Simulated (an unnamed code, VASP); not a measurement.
## BaMn2P2 in two plane-wave programs

Wanted: the spread between two codes on one cell, functional and k mesh. The cell is taken from a series of VASP runs on this material, whose earlier steps may have relaxed, scaled or displaced it; both programs get it as it stands. Other levels of theory on this material are compared in a session of their own.

Method: plane waves, with VASP 6.6.1 beside it; single point at PBEsol, DFT+U, in the unnamed code.

## Step 1: Set-up

The structure is tetragonal, space group I4/mmm (No. 139). Conventional cell: a = 4.037 Å, b = 4.037 Å, c = 13.061 Å, α = 90.00°, β = 90.00°, γ = 90.00°. Nearest to Ba lie 8 P at 3.41 Å. Nearest to Mn lie 4 P at 2.46 Å. Nearest to P lie 4 Mn at 2.46 Å and 4 Ba at 3.41 Å. Farther neighbours are not listed.

## Step 2: VASP: single point, PBEsol, DFT+U

With cell and atoms fixed, the geometry can't cause a difference; cores, projectors, grids and the points listed under the comparison can.

Lines of VASP's logs that name or quote its potential files are left out.

INCAR reads:

```
SYSTEM = BaMn2P2
PREC = Accurate
ENCUT = 400
EDIFF = 1E-07
NELM = 200
ISMEAR = 0
SIGMA = 0.05
LREAL = .FALSE.
ALGO = Normal
GGA = PS
NBANDS = 31
ISPIN = 2
MAGMOM = 0 4.8 -4.8 0 0
LDAU = .TRUE.
LDAUTYPE = 2
LDAUL = -1 2 -1
LDAUU = 0 2 0
LDAUJ = 0 0 0
LDAUPRINT = 1
LASPH = .TRUE.
LMAXMIX = 4
LORBIT = 11
LWAVE = .FALSE.
LCHARG = .FALSE.
KPAR = 8
```

POSCAR reads:

```
BaMn2P2
1.0
   -2.0185000000      2.0185000000      6.5305000000
    2.0185000000     -2.0185000000      6.5305000000
    2.0185000000      2.0185000000     -6.5305000000
Ba Mn P
1 2 2
Direct
    0.0000000000      0.0000000000      0.0000000000
    0.2500000000      0.7500000000      0.5000000000
    0.7500000000      0.2500000000      0.5000000000
    0.6430000000      0.6430000000      0.0000000000
    0.3570000000      0.3570000000      0.0000000000
```

KPOINTS reads:

```
Automatic mesh
0
Gamma
10 10 10
0 0 0
```

Potentials, in the order of the species: Ba_sv, Mn_pv and P (PBE family, release 64).

Command:

```
$ mpirun -np 8 vasp_std
```

Numbers of over 12 decimals in the logs are rounded to 6 here.

The log of the run:

```text
[banner, memory and clock lines left out]
running    8 mpi-ranks, on    1 nodes
 distrk:  each k-point on    1 cores,    8 groups
 distr:  one band on    1 cores,    1 groups

 POSCAR found type information on POSCAR BaMnP
 POSCAR found :  3 types and       5 ions
|                                                                             |
|           W    W    AA    RRRRR   N    N  II  N    N   GGGG   !!!           |
|           W    W   A  A   R    R  NN   N  II  NN   N  G    G  !!!           |
|           W    W  A    A  R    R  N N  N  II  N N  N  G       !!!           |
|           W WW W  AAAAAA  RRRRR   N  N N  II  N  N N  G  GGG   !            |
|           WW  WW  A    A  R   R   N   NN  II  N   NN  G    G                |
|           W    W  A    A  R    R  N    N  II  N    N   GGGG   !!!           |
|                                                                             |
|     For optimal performance we recommend to set                             |
|       NCORE = 2 up to number-of-cores-per-socket                            |
|     NCORE specifies how many cores store one orbital (NPAR=cpu/NCORE).      |
|     This setting can greatly improve the performance of VASP for DFT.       |
|     The default, NCORE=1 might be grossly inefficient on modern             |
|     multi-core architectures or massively parallel machines. Do your        |
|     Unfortunately you need to use the default for GW and RPA                |
|     calculations (for HF NCORE is supported but not extensively tested      |
|     yet).                                                                   |
|                                                                             |

|                                                                             |
|               ----> ADVICE to this user running VASP <----                  |
|                                                                             |
|     You enforced a specific xc type in the INCAR file but a different       |
|     [... a line on the potential file left out ...]
|     I HOPE YOU KNOW WHAT YOU ARE DOING!                                     |
|                                                                             |

 LDA part: xc-table for (Slater+PW92), standard interpolation
 POSCAR, INCAR and KPOINTS ok, starting setup
 FFT: planning ... GRIDC
 FFT: planning ... GRID_SOFT
 FFT: planning ... GRID
 WAVECAR not read
 entering main loop
       N       E                     dE             d eps       ncg     rms          rms(c)
DAV:   1     0.392790852883E+03    0.39279E+03   -0.21125E+04 13864   0.125E+03
DAV:   2    -0.721461336174E+01   -0.40001E+03   -0.38298E+03 13671   0.366E+02
DAV:   3    -0.363576755247E+02   -0.29143E+02   -0.28284E+02 16533   0.102E+02
DAV:   4    -0.372466264912E+02   -0.88895E+00   -0.88390E+00 17042   0.165E+01
DAV:   5    -0.372716479890E+02   -0.25021E-01   -0.25013E-01 17109   0.262E+00    0.211E+01
DAV:   6    -0.364848569190E+02    0.78679E+00   -0.62623E+01 17350   0.646E+01    0.236E+01
DAV:   7    -0.338141808752E+02    0.26707E+01   -0.19556E+01 15775   0.426E+01    0.950E+00
DAV:   8    -0.341634551980E+02   -0.34927E+00   -0.18579E+00 16429   0.771E+00    0.507E+00
DAV:   9    -0.341098794146E+02    0.53576E-01   -0.72630E-01 17803   0.795E+00    0.309E+00
DAV:  10    -0.341295180827E+02   -0.19639E-01   -0.18510E-01 15288   0.305E+00    0.177E+00
DAV:  11    -0.341383174813E+02   -0.87994E-02   -0.28098E-02 17794   0.151E+00    0.658E-01
DAV:  12    -0.341408772192E+02   -0.25597E-02   -0.13800E-02 18283   0.672E-01    0.201E-01
DAV:  13    -0.341411236710E+02   -0.24645E-03   -0.93899E-04 17244   0.207E-01    0.135E-01
DAV:  14    -0.341411282694E+02   -0.45984E-05   -0.89532E-05 15098   0.604E-02    0.952E-02
DAV:  15    -0.341411377947E+02   -0.95254E-05   -0.75901E-05 17083   0.472E-02    0.289E-02
DAV:  16    -0.341411411847E+02   -0.33900E-05   -0.96153E-06 15085   0.233E-02    0.164E-02
DAV:  17    -0.341411418648E+02   -0.68003E-06   -0.26481E-06 15462   0.177E-02    0.697E-03
DAV:  18    -0.341411419986E+02   -0.13385E-06   -0.69153E-07 13090   0.463E-03    0.280E-03
DAV:  19    -0.341411419214E+02    0.77181E-07   -0.21180E-07 11965   0.416E-03
   1 F= -.34141142E+02 E0= -.34141142E+02  d E =-.644838E-08  mag=     0.0000
```

From OUTCAR (step 2):

```text
ion  position               nearest neighbor table
   1  0.000  0.000  0.000-   4 3.41   4 3.41   4 3.41   5 3.41   4 3.41   5 3.41   5 3.41   5 3.41
                             2 3.84   3 3.84   3 3.84   2 3.84   3 3.84   2 3.84   2 3.84   3 3.84
   2  0.250  0.750  0.500-   5 2.46   4 2.46   5 2.46   4 2.46   3 2.85   3 2.85   3 2.85   3 2.85
                             1 3.84   1 3.84   1 3.84   1 3.84
   3  0.750  0.250  0.500-   5 2.46   4 2.46   5 2.46   4 2.46   2 2.85   2 2.85   2 2.85   2 2.85
                             1 3.84   1 3.84   1 3.84   1 3.84
   4  0.643  0.643  0.000-   2 2.46   3 2.46   2 2.46   3 2.46   1 3.41   1 3.41   1 3.41   1 3.41

  LATTYP: Found a body centered tetragonal cell.
 ALAT       =     4.0370000000
 C/A-ratio  =     3.2353232598

 Subroutine GETGRP returns: Found 16 space group operations
 (whereof 16 operations were pure point group operations)

The static configuration has the point symmetry D_4h.

 Found    102 irreducible k-points:

   k-points           NKPTS =    102   k-points in BZ     NKDIM =    102   number of bands    NBANDS=     31

   dimension x,y,z NGX =    48 NGY =   48 NGZ =   48
   dimension x,y,z NGXF=    96 NGYF=   96 NGZF=   96

   ENCUT  =  400.0 eV  29.40 Ry    5.42 a.u.  11.62 11.62 11.62*2*pi/ulx,y,z

   NELECT =      46.0000    total number of electrons

 k-points in reciprocal lattice and weights: Automatic mesh
   0.00000000  0.00000000  0.00000000       0.001
   0.10000000 -0.00000000  0.00000000       0.008
   0.20000000 -0.00000000  0.00000000       0.008
   0.30000000 -0.00000000  0.00000000       0.008
   0.40000000 -0.00000000  0.00000000       0.008
   0.50000000 -0.00000000  0.00000000       0.004
   0.10000000  0.10000000  0.00000000       0.008
   0.20000000  0.10000000  0.00000000       0.016
   0.30000000  0.10000000  0.00000000       0.016
[...]
-0.0000 -0.0000 -0.0000  0.8801  0.0000
  0.0000  0.0000  0.0000  0.0000  0.8945

 occupancies and eigenvectors

  o =  0.0737  v =  0.0000 -0.0000 -1.0000  0.0000 -0.0000  0.0000  0.0000  0.0000  0.0000  0.0000      0.0000  0.0000  0.0000  0.0000  0.0000  0.0000  0.0000  0.0000  0.0000  0.0000
  o =  0.1226  v =  1.0000  0.0000  0.0000  0.0000  0.0000  0.0000  0.0000  0.0000  0.0000  0.0000      0.0000  0.0000  0.0000  0.0000  0.0000  0.0000  0.0000  0.0000  0.0000  0.0000
  o =  0.1297  v =  0.0000  0.2191  0.0000  0.9757 -0.0000  0.0000  0.0000  0.0000  0.0000  0.0000      0.0000  0.0000  0.0000  0.0000  0.0000  0.0000  0.0000  0.0000  0.0000  0.0000
  o =  0.1297  v =  0.0000  0.9757 -0.0000 -0.2191  0.0000  0.0000  0.0000  0.0000  0.0000  0.0000      0.0000  0.0000  0.0000  0.0000  0.0000  0.0000  0.0000  0.0000  0.0000  0.0000
  o =  0.1348  v =  0.0000  0.0000  0.0000 -0.0000 -1.0000  0.0000  0.0000  0.0000  0.0000  0.0000      0.0000  0.0000  0.0000  0.0000  0.0000  0.0000  0.0000  0.0000  0.0000  0.0000
  o =  0.8584  v =  0.0000  0.0000  0.0000  0.0000  0.0000  1.0000  0.0000  0.0000  0.0000  0.0000      0.0000  0.0000  0.0000  0.0000  0.0000  0.0000  0.0000  0.0000  0.0000  0.0000
  o =  0.8801  v =  0.0000  0.0000  0.0000  0.0000  0.0000  0.0000  0.9937 -0.0000  0.1123 -0.0000      0.0000  0.0000  0.0000  0.0000  0.0000  0.0000  0.0000  0.0000  0.0000  0.0000
  o =  0.8801  v =  0.0000  0.0000  0.0000  0.0000  0.0000  0.0000 -0.1123 -0.0000  0.9937 -0.0000      0.0000  0.0000  0.0000  0.0000  0.0000  0.0000  0.0000  0.0000  0.0000  0.0000
  o =  0.8868  v =  0.0000  0.0000  0.0000  0.0000  0.0000  0.0000 -0.0000 -1.0000 -0.0000  0.0000      0.0000  0.0000  0.0000  0.0000  0.0000  0.0000  0.0000  0.0000  0.0000  0.0000
  o =  0.8945  v =  0.0000  0.0000  0.0000  0.0000  0.0000  0.0000 -0.0000 -0.0000 -0.0000 -1.0000      0.0000  0.0000  0.0000  0.0000  0.0000  0.0000  0.0000  0.0000  0.0000  0.0000

 average (electrostatic) potential at core
       1 -34.5349       2 -69.1793       3 -69.1793       4 -82.3771       5 -82.3771

 E-fermi :   5.4503

 spin component 1
 k-point     1 :       0.0000    0.0000    0.0000
  band No.  band energies     occupation
    ...
     19       3.1324      1.00000
     20       3.1324      1.00000
     21       5.1679      1.00000
     22       5.1679      1.00000
     23       5.2979      0.99999
     24       5.8964      0.00000
     25       6.3585      0.00000
     26       7.3792      0.00000
     27       7.6684      0.00000
     28       7.7873      0.00000
    ...

 k-point     2 :       0.1000   -0.0000    0.0000
  band No.  band energies     occupation
    ...
     19       2.9666      1.00000
     20       3.2048      1.00000
     21       4.7219      1.00000
     22       5.1110      1.00000
     23       5.2615      1.00000
     24       6.0882      0.00000
     25       6.4725      0.00000
     26       7.3568      0.00000
     27       7.6212      0.00000
     28       8.0820      0.00000
    ...

 k-point     3 :       0.2000   -0.0000    0.0000
  band No.  band energies     occupation
    ...
     19       2.7104      1.00000
     20       3.3924      1.00000
     21       4.0797      1.00000
     22       4.9562      1.00000
     23       5.0525      1.00000
     24       6.3799      0.00000
     25       6.6458      0.00000
     26       7.3307      0.00000
     27       7.6430      0.00000
     28       8.0049      0.00000
    ...

 k-point     4 :       0.3000   -0.0000    0.0000
  band No.  band energies     occupation
    ...
     19       2.6152      1.00000
     20       3.6320      1.00000
     21       3.6556      1.00000
     22       4.7525      1.00000
     23       4.8049      1.00000
     24       6.4406      0.00000
     25       6.8038      0.00000
     26       7.3070      0.00000
     27       7.7193      0.00000
     28       7.7402      0.00000
    ...

 k-point     5 :       0.4000   -0.0000    0.0000
  band No.  band energies     occupation
    ...
     19       2.4772      1.00000
     20       3.5073      1.00000
     21       3.8506      1.00000
     22       4.5672      1.00000
     23       4.6576      1.00000
     24       6.3075      0.00000
     25       6.9640      0.00000
     26       7.1755      0.00000
     27       7.6142      0.00000
     28       7.7597      0.00000
    ...

 k-point     6 :       0.5000   -0.0000    0.0000
  band No.  band energies     occupation
    ...
     19       2.3518      1.00000
     20       3.4780      1.00000
     21       3.9509      1.00000
     22       4.4820      1.00000
     23       4.6328      1.00000
     24       6.2210      0.00000
     25       7.0028      0.00000
     26       7.0964      0.00000
     27       7.5882      0.00000
     28       7.8420      0.00000
    ...

  Total       -1.0038499     -1.0038499     -1.4120181      0.0000000      0.0000000      0.0000000
  in kB      -15.1117736    -15.1117736    -21.2562632      0.0000000      0.0000000      0.0000000
  external PRESSURE =     -17.1599368 kB  Pullay stress =       0.0000000 kB

  energy-cutoff  :      400.00
  volume of cell :      106.43
      direct lattice vectors                 reciprocal lattice vectors
    -2.018500000  2.018500000  6.530500000     0.000000000  0.247708695  0.076563816
     2.018500000 -2.018500000  6.530500000     0.247708695  0.000000000  0.076563816
     2.018500000  2.018500000 -6.530500000     0.247708695  0.247708695  0.000000000

 POSITION                                       TOTAL-FORCE (eV/Angst)
 -----------------------------------------------------------------------------------
      0.00000      0.00000      0.00000         0.000000      0.000000     -0.000000
      2.01850     -0.00000      3.26525         0.000000      0.000000     -0.000000
     -0.00000      2.01850      3.26525         0.000000      0.000000      0.000000
      0.00000      0.00000      8.39822         0.000000      0.000000      0.108525
      0.00000      0.00000      4.66278        -0.000000     -0.000000     -0.108525
 -----------------------------------------------------------------------------------
    total drift:                                0.000000     -0.000000      0.000000

  FREE ENERGIE OF THE ION-ELECTRON SYSTEM (eV)
  ---------------------------------------------------
  free  energy   TOTEN  =       -34.1411419214 eV

  energy  without entropy=      -34.1411419150  energy(sigma->0) =      -34.14114192

 total charge
# of ion       s       p       d       tot
------------------------------------------
    1        2.005   5.583   0.307   7.895
    2        0.298   6.280   4.967  11.546
    3        0.298   6.280   4.967  11.546
    4        1.021   1.503   0.000   2.524
    5        1.021   1.503   0.000   2.524
--------------------------------------------------
tot          4.643  21.150  10.241  36.035

 magnetization (x)
# of ion       s       p       d       tot
------------------------------------------
    1        0.000   0.000   0.000   0.000
    2        0.044   0.061   3.802   3.906
    3       -0.044  -0.061  -3.802  -3.906
    4        0.000   0.000   0.000   0.000
    5        0.000   0.000   0.000   0.000
--------------------------------------------------
tot          0.000   0.000   0.000   0.000

[... 1 further part left out ...]
```

The run ends at a pressure of -1.72 GPa, with forces up to 0.11 eV/Å.

(Part 1 of 2 ends here.)

[Lines on the potential files, build, host, timing and source positions are cut from VASP's logs without a mark.]

[Logs are printed without paths, hosts, clocks, repeated set-up lines and the standing remarks that a program may print on its own settings, such as how far it seeks lower states.]

[Hosts, paths, dates, database ids (printed as entryN), source tags and the programs' standing remarks are cut or masked in the printed files.]
